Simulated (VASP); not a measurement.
# Gap, carriers and strain in CdCl2, part 11 of 11

Aim: the gap of CdCl2, the masses at its band edges and their response to strain. The start is a cell from a database of measured crystal structures.

VASP 6.6.1, plane waves and PAW; the level of theory is named at each step.

So far, least gap on mesh and path (eV): step 3 (bands on a dense mesh) 3.39; step 16 (k-mesh 8×8×8, points per path segment 16, strain along x 0.5 %) 3.38; step 18 (k-mesh 8×8×8, points per path segment 16, strain along y -0.5 %) 3.40; step 20 (k-mesh 8×8×8, points per path segment 16, strain along y 0.5 %) 3.37; step 24 (k-mesh 8×8×8, points per path segment 16, strain along z 0.5 %) 3.40.

The database entry behind the starting cell has ideal inner coordinates that were not refined, so it need not match the best structure at ambient conditions.

## (26) Orbitals for bands with HSE06

This step: PBE; plane waves and PAW (Cd, Cl) (VASP 6.6.1).

The hybrid starts from PBE orbitals, which saves many expensive cycles.

The input, INCAR:

```
SYSTEM = CdCl2
PREC = Accurate
ENCUT = 400
EDIFF = 1E-05
NELM = 100
ISMEAR = 0
SIGMA = 0.02
LREAL = .FALSE.
ALGO = Normal
GGA = PE
NBANDS = 19
LORBIT = 11
LWAVE = .TRUE.
LCHARG = .FALSE.
KPAR = 4
```

The input, POSCAR:

```
CdCl2
1.0
    1.9250000420      1.1113992930      5.8200000000
   -1.9250000420      1.1113992930      5.8200000000
    0.0000000000     -2.2227985850      5.8200000000
Cd Cl
1 2
Direct
    0.0000000000      0.0000000000      0.0000000000
    0.2525217022      0.2525217022      0.2525217022
    0.7474782978      0.7474782978      0.7474782978
```

The input, KPOINTS:

```
Automatic mesh
0
Gamma
4 4 4
0 0 0
```

Potentials, in the order of the species: Cd and Cl (PBE family, release 64).

Run with:

```console
mpirun -np 4 vasp_std
```

What it wrote:

```text
[banner, memory and clock lines left out]
running    4 mpi-ranks, on    1 nodes
 distrk:  each k-point on    1 cores,    4 groups
 distr:  one band on    1 cores,    1 groups

 POSCAR found type information on POSCAR CdCl
 POSCAR found :  2 types and       3 ions
 LDA part: xc-table for (Slater+PW92), standard interpolation
 POSCAR, INCAR and KPOINTS ok, starting setup
 FFT: planning ... GRIDC
 FFT: planning ... GRID_SOFT
 FFT: planning ... GRID
 WAVECAR not read
 entering main loop
       N       E                     dE             d eps       ncg     rms          rms(c)
DAV:   1     0.162416434466E+03    0.16242E+03   -0.11334E+04   494   0.101E+03
DAV:   2     0.139374233223E+01   -0.16102E+03   -0.15710E+03   614   0.271E+02
DAV:   3    -0.817493671892E+01   -0.95687E+01   -0.95387E+01   579   0.679E+01
DAV:   4    -0.826771724197E+01   -0.92781E-01   -0.92754E-01   632   0.714E+00
DAV:   5    -0.826885672418E+01   -0.11395E-02   -0.11395E-02   601   0.746E-01    0.834E+00
DAV:   6    -0.766885246207E+01    0.60000E+00   -0.10313E+00   553   0.135E+01    0.686E+00
DAV:   7    -0.762845028317E+01    0.40402E-01   -0.35267E-01   561   0.443E+00    0.335E+00
DAV:   8    -0.762784532360E+01    0.60496E-03   -0.65961E-02   574   0.307E+00    0.608E-01
DAV:   9    -0.762663959269E+01    0.12057E-02   -0.79417E-03   563   0.125E+00    0.241E-01
DAV:  10    -0.762683350740E+01   -0.19391E-03   -0.85231E-04   568   0.206E-01    0.427E-02
DAV:  11    -0.762684409929E+01   -0.10592E-04   -0.15048E-04   563   0.153E-01    0.328E-02
DAV:  12    -0.762686293119E+01   -0.18832E-04   -0.26532E-05   512   0.407E-02    0.622E-03
DAV:  13    -0.762686293330E+01   -0.21128E-08   -0.21830E-06   286   0.183E-02
   1 F= -.76268629E+01 E0= -.76268629E+01  d E =-.138716E-13
 writing wavefunctions
```

Wall time 6.8 s (4 MPI ranks of AMD EPYC 9R45, shared host); peak memory 0.9 GiB.

OUTCAR, selected parts (step 26):

```text
   k-points           NKPTS =     13   k-points in BZ     NKDIM =     13   number of bands    NBANDS=     19

   NELECT =      26.0000    total number of electrons

 E-fermi :  -0.1851

 k-point     1 :       0.0000    0.0000    0.0000
  band No.  band energies     occupation
    ...
      9      -0.9668      2.00000
     10      -0.9668      2.00000
     11      -0.4984      2.00000
     12      -0.4984      2.00000
     13      -0.4877      2.00000
     14       3.2521      0.00000
     15       5.8807      0.00000
     16       8.7544      0.00000
     17       8.7544      0.00000
     18      10.7658      0.00000
    ...

  Total        1.2578068      1.2578068      1.2439888      0.0000000      0.0000000      0.0000000
  in kB       26.9742524     26.9742524     26.6779196      0.0000000      0.0000000      0.0000000
  external PRESSURE =      26.8754748 kB  Pullay stress =       0.0000000 kB

 POSITION                                       TOTAL-FORCE (eV/Angst)
 -----------------------------------------------------------------------------------
      0.00000      0.00000      0.00000         0.000000      0.000000      0.000000
      0.00000      0.00000      4.40903        -0.000000     -0.000000     -0.245593
      0.00000      0.00000     13.05097        -0.000000      0.000000      0.245593
 -----------------------------------------------------------------------------------
    total drift:                               -0.000000     -0.000000      0.000000

  FREE ENERGIE OF THE ION-ELECTRON SYSTEM (eV)
  ---------------------------------------------------
  free  energy   TOTEN  =        -7.6268629333 eV

  energy  without entropy=       -7.6268629333  energy(sigma->0) =       -7.62686293

[... 6 parts as in an earlier step ...]

[... 10 further parts left out ...]
```

Numbers from this step:

```yaml
bands: 19
irreducible_k_points: 13
free_energy_toten: -7.627 eV
fermi_energy: -0.1851 eV
pressure: 2.688 GPa
gap_on_the_k_mesh: 3.536 eV
least_direct_gap_on_the_k_mesh: 3.740 eV
```

Force by atom:

```
atom  x (eV/Å)  y (eV/Å)  z (eV/Å)   size
 Cd1     0.000     0.000     0.000  0.000
 Cl2     0.000     0.000    -0.246  0.246
 Cl3     0.000     0.000     0.246  0.246
```

At this level the gap is 3.54 eV on the k-mesh of the self-consistent run, which can miss the band edges.

## (27) Bands with HSE06

This step: HSE06; plane waves and PAW (Cd, Cl) (VASP 6.6.1).

A quarter of screened exact exchange corrects much of the semilocal gap error; its cost forces a coarser mesh.

The input, INCAR:

```
SYSTEM = CdCl2
PREC = Accurate
ENCUT = 400
EDIFF = 1E-06
NELM = 100
ISMEAR = 0
SIGMA = 0.02
LREAL = .FALSE.
ALGO = Normal
LHFCALC = .TRUE.
AEXX = 0.25
GGA = PE
HFSCREEN = 0.2
LASPH = .TRUE.
NBANDS = 19
PRECFOCK = Fast
LORBIT = 11
LWAVE = .FALSE.
LCHARG = .FALSE.
KPAR = 4
ISIF = 2
```

POSCAR is that of step 26.

KPOINTS is that of step 26.

The input, KPOINTS_OPT:

```
Line mode
8
Line-mode
Reciprocal
  0.00000000   0.00000000   0.00000000 GAMMA
  0.50000000   0.00000000   0.00000000 L

  0.50000000   0.00000000   0.00000000 L
  0.50000000   0.19097768  -0.19097768 B1

  0.80902232   0.50000000   0.19097768 B
  0.50000000   0.50000000   0.50000000 Z

  0.50000000   0.50000000   0.50000000 Z
  0.00000000   0.00000000   0.00000000 GAMMA

  0.00000000   0.00000000   0.00000000 GAMMA
  0.34548884   0.00000000  -0.34548884 X

  0.65451116   0.34548884   0.00000000 Q
  0.50000000   0.50000000   0.00000000 F

  0.50000000   0.50000000   0.00000000 F
  0.65451116   0.65451116   0.19097768 P1

  0.65451116   0.65451116   0.19097768 P1
  0.50000000   0.50000000   0.50000000 Z

  0.50000000   0.00000000   0.00000000 L
  0.80902232   0.34548884   0.34548884 P
```

The run starts from files that an earlier step left in the folder.

Run with:

```console
mpirun -np 4 vasp_std
```

What it wrote:

```text
[banner, memory and clock lines left out]
running    4 mpi-ranks, on    1 nodes
 distrk:  each k-point on    1 cores,    4 groups
 distr:  one band on    1 cores,    1 groups

 POSCAR found type information on POSCAR CdCl
 POSCAR found :  2 types and       3 ions
 LDA part: xc-table for (Slater+PW92), standard interpolation
 found WAVECAR, reading the header
 POSCAR, INCAR and KPOINTS ok, starting setup
 FFT: planning ... GRIDC
 FFT: planning ... GRID_SOFT
 FFT: planning ... GRID
 reading WAVECAR
 the WAVECAR file was read successfully
 initial charge from wavefunction
 entering main loop
       N       E                     dE             d eps       ncg     rms          rms(c)
DAV:   1    -0.977850755778E+01   -0.97785E+01   -0.45474E-01   494   0.568E+00    0.150E+00
DAV:   2    -0.978389313686E+01   -0.53856E-02   -0.34609E-02   550   0.197E+00    0.911E-01
DAV:   3    -0.978255536869E+01    0.13378E-02   -0.32872E-03   620   0.571E-01    0.549E-01
DAV:   4    -0.978233361563E+01    0.22175E-03   -0.53596E-04   561   0.203E-01    0.335E-01
DAV:   5    -0.978228211090E+01    0.51505E-04   -0.69163E-05   536   0.756E-02    0.200E-01
DAV:   6    -0.978226331388E+01    0.18797E-04   -0.13820E-05   549   0.346E-02    0.119E-01
DAV:   7    -0.978225701132E+01    0.63026E-05   -0.52539E-06   554   0.196E-02    0.702E-02
DAV:   8    -0.978225496744E+01    0.20439E-05   -0.16700E-06   416   0.113E-02    0.416E-02
DAV:   9    -0.978225425828E+01    0.70916E-06   -0.64785E-07   256   0.732E-03
   1 F= -.97822543E+01 E0= -.97822543E+01  d E =-.154435E-26
 Start KPOINTS_OPT (optional k-point list driver)
k-point batch [1-13\72]
       N       E                     dE             ncg
DAV:   1     0.266899896900E+03   -0.70035E+04      502
DAV:   2    -0.213759697030E+04   -0.24045E+04      572
DAV:   3    -0.233668172796E+04   -0.19908E+03      570
DAV:   4    -0.234071782564E+04   -0.40361E+01      632
DAV:   5    -0.234076485244E+04   -0.47027E-01      656
DAV:   6    -0.234076553391E+04   -0.68146E-03      658
DAV:   7    -0.234076554742E+04   -0.13512E-04      643
DAV:   8    -0.234076554774E+04   -0.31924E-06      523
[...]
k-point batch [66-72\72]
       N       E                     dE             ncg
DAV:   1     0.243477442530E+04   -0.51453E+04      266
DAV:   2     0.111044022995E+04   -0.13243E+04      319
DAV:   3     0.100472248766E+04   -0.10572E+03      299
DAV:   4     0.100265226707E+04   -0.20702E+01      337
DAV:   5     0.100262595704E+04   -0.26310E-01      356
DAV:   6     0.100262557877E+04   -0.37827E-03      352
DAV:   7     0.100262557148E+04   -0.72857E-05      346
DAV:   8     0.100262557132E+04   -0.16367E-06      263
```

Elapsed: 18 min, on 4 MPI ranks; peak memory 1.4 GiB; 70 min of CPU time.

From OUTCAR (step 27):

```text
   k-points           NKPTS =     13   k-points in BZ     NKDIM =     64   number of bands    NBANDS=     19

   NELECT =      26.0000    total number of electrons

  exchange ACFDT corr.  =         0.00000000  see jH, gK, PRB 81, 115126

 E-fermi :  -1.1149

 k-point     1 :       0.0000    0.0000    0.0000
  band No.  band energies     occupation
    ...
      9      -1.9317      2.00000
     10      -1.9317      2.00000
     11      -1.4766      2.00000
     12      -1.4766      2.00000
     13      -1.4503      2.00000
     14       3.7041      0.00000
     15       6.2701      0.00000
     16       9.3348      0.00000
     17       9.3348      0.00000
     18      11.3897      0.00000
    ...

  Total        0.6571221      0.6571221      0.6674945     -0.0000000      0.0000000      0.0000000
  in kB       14.0922894     14.0922894     14.3147305     -0.0000000      0.0000000      0.0000000
  external PRESSURE =      14.1664364 kB  Pullay stress =       0.0000000 kB

 POSITION                                       TOTAL-FORCE (eV/Angst)
 -----------------------------------------------------------------------------------
      0.00000      0.00000      0.00000        -0.000000     -0.000000     -0.000000
      0.00000      0.00000      4.40903         0.000000     -0.000000     -0.078805
      0.00000      0.00000     13.05097         0.000000      0.000000      0.078805
 -----------------------------------------------------------------------------------
    total drift:                                0.000000     -0.000000      0.000000

  FREE ENERGIE OF THE ION-ELECTRON SYSTEM (eV)
  ---------------------------------------------------
  free  energy   TOTEN  =        -9.7822542583 eV

  energy  without entropy=       -9.7822542583  energy(sigma->0) =       -9.78225426

[... 7 parts as in an earlier step ...]

[... 9 further parts left out ...]
```

The k-mesh is coarse for exact exchange; levels may shift by about 0.1 eV on a finer one.

This step gave:

| Quantity | Value |
| --- | --- |
| SCF cycles | 9 |
| free energy (TOTEN) | -9.782 eV |
| Fermi energy | -1.115 eV |
| pressure | 1.417 GPa |
| least gap on mesh and path | 4.966 eV |
| least direct gap on mesh and path | 5.154 eV |

The electronic bands at the labelled points (eV, zero at the valence-band top; v1 is the highest filled band, c1 the lowest empty one):

```
          point     v4     v3     v2     v1    c1    c2     c3     c4
              Γ  -0.67  -0.21  -0.21  -0.19  4.97  7.53  10.60  10.60
0.57 of the way  -1.48  -1.23  -0.33  -0.29  6.56  8.74  10.15  11.60
              L  -1.62  -1.58  -0.68  -0.32  6.61  8.89  11.03  11.38
0.57 of the way  -2.13  -1.94  -0.49  -0.44  6.98  9.97  10.75  10.80
             B1  -2.21  -1.75  -0.46  -0.33  6.92  9.68  10.13  11.10
      jump to B  -2.21  -1.75  -0.46  -0.33  6.92  9.68  10.13  11.10
0.43 of the way  -1.50  -0.88  -0.67  -0.25  6.68  9.44   9.92  10.76
              Z  -0.80  -0.80  -0.10  -0.10  6.10  7.60  10.93  10.93
0.57 of the way  -0.73  -0.59  -0.16  -0.16  5.39  7.58  10.71  10.71
              Γ  -0.67  -0.21  -0.21  -0.19  4.97  7.53  10.60  10.60
0.57 of the way  -2.09  -1.21  -0.76   0.00  6.82  9.19  10.05  11.28
              X  -2.39  -1.77  -0.45  -0.36  6.95  9.84  10.07  11.33
      jump to Q  -2.39  -1.77  -0.45  -0.36  6.95  9.84  10.07  11.33
0.43 of the way  -2.09  -1.30  -0.38  -0.16  6.52  8.92  10.18  10.99
              F  -1.77  -1.21  -0.07   0.00  6.03  8.09  10.38  11.17
0.43 of the way  -1.76  -1.22  -0.08  -0.04  6.06  8.15  10.41  11.20
             P1  -1.72  -1.25  -0.22  -0.12  6.17  8.38  10.53  11.33
0.57 of the way  -1.13  -0.96  -0.61  -0.10  6.52  8.66  10.23  11.36
              Z  -0.80  -0.80  -0.10  -0.10  6.10  7.60  10.93  10.93
      jump to L  -1.62  -1.58  -0.68  -0.32  6.61  8.89  11.03  11.38
0.43 of the way  -1.62  -1.52  -0.56  -0.27  6.49  8.80  10.92  11.19
              P  -1.72  -1.25  -0.22  -0.12  6.17  8.38  10.53  11.33
```

Of the projections kept (Cd, Cl), the largest for each band there; the rest of the weight can lie on other orbitals:

```
point       v4       v3       v2       v1       c1       c2       c3       c4
    Γ  Cl 0.97  Cl 0.87  Cl 0.87  Cl 0.99  Cd 0.54  Cd 0.72  Cd 0.94  Cd 0.94
    L  Cl 0.95  Cl 0.93  Cl 0.89  Cl 0.88  Cd 0.65  Cd 0.58  Cd 0.51  Cl 0.54
   B1  Cl 0.87  Cl 0.91  Cl 0.91  Cl 0.90  Cd 0.62  Cd 0.61  Cl 0.59  Cl 0.55
    B  Cl 0.87  Cl 0.91  Cl 0.91  Cl 0.90  Cd 0.62  Cd 0.61  Cl 0.59  Cl 0.55
    Z  Cl 0.97  Cl 0.97  Cl 0.87  Cl 0.87  Cl 0.51  Cd 0.58  Cd 0.93  Cd 0.93
    Γ  Cl 0.97  Cl 0.87  Cl 0.87  Cl 0.99  Cd 0.54  Cd 0.72  Cd 0.94  Cd 0.94
```

Force by atom:

```
atom  x (eV/Å)  y (eV/Å)  z (eV/Å)    size
 Cd1    0.0000    0.0000    0.0000  0.0000
 Cl2    0.0000    0.0000   -0.0788  0.0788
 Cl3    0.0000    0.0000    0.0788  0.0788
```

At this level the gap is 4.97 eV.

## (28) Summary of results

| Quantity | Value |
| --- | --- |
| gap, PBEsol | 3.39 eV |
| gap with spin-orbit coupling | 3.38 eV |
| gap, HSE06 without spin-orbit coupling | 4.97 eV |
| electron masses, over edge bands and x, y, z, with spin-orbit coupling | 0.34 to 0.40 electron masses |
| hole masses, over edge bands and x, y, z, with spin-orbit coupling | 0.82 to 2.3 electron masses |
| mean electronic dielectric constant | 3.50 |

In words: In this R-3m structure, which need not be the stable phase, the PBEsol gap is 3.39 eV and indirect; the smallest direct gap is 3.60 eV. Spin-orbit coupling changes the gap by -0.01 eV. HSE06, on a coarser mesh, gives 4.97 eV, 1.58 eV more. The two step lengths give masses within 6 % of each other, so the edges are near parabolic along x, y and z; other directions were not tested. Stretching all axes by 0.5 % moves the gap by -11 meV. Where a small direct gap sets a mass, a semilocal functional that makes the gap too small makes the mass too light; phonons, excitons and temperature are left out.

[Lines on the potential files, build, host, timing and source positions are cut from VASP's logs without a mark.]

[Logs are printed without paths, hosts, clocks, repeated set-up lines and the standing remarks that a program may print on its own settings, such as how far it seeks lower states.]

[Hosts, paths, dates, database ids (printed as entryN), source tags and the programs' standing remarks are cut or masked in the printed files.]

[In band tables of VASP the shares of atoms and orbitals are scaled to a sum of 1 inside the atoms' spheres.]
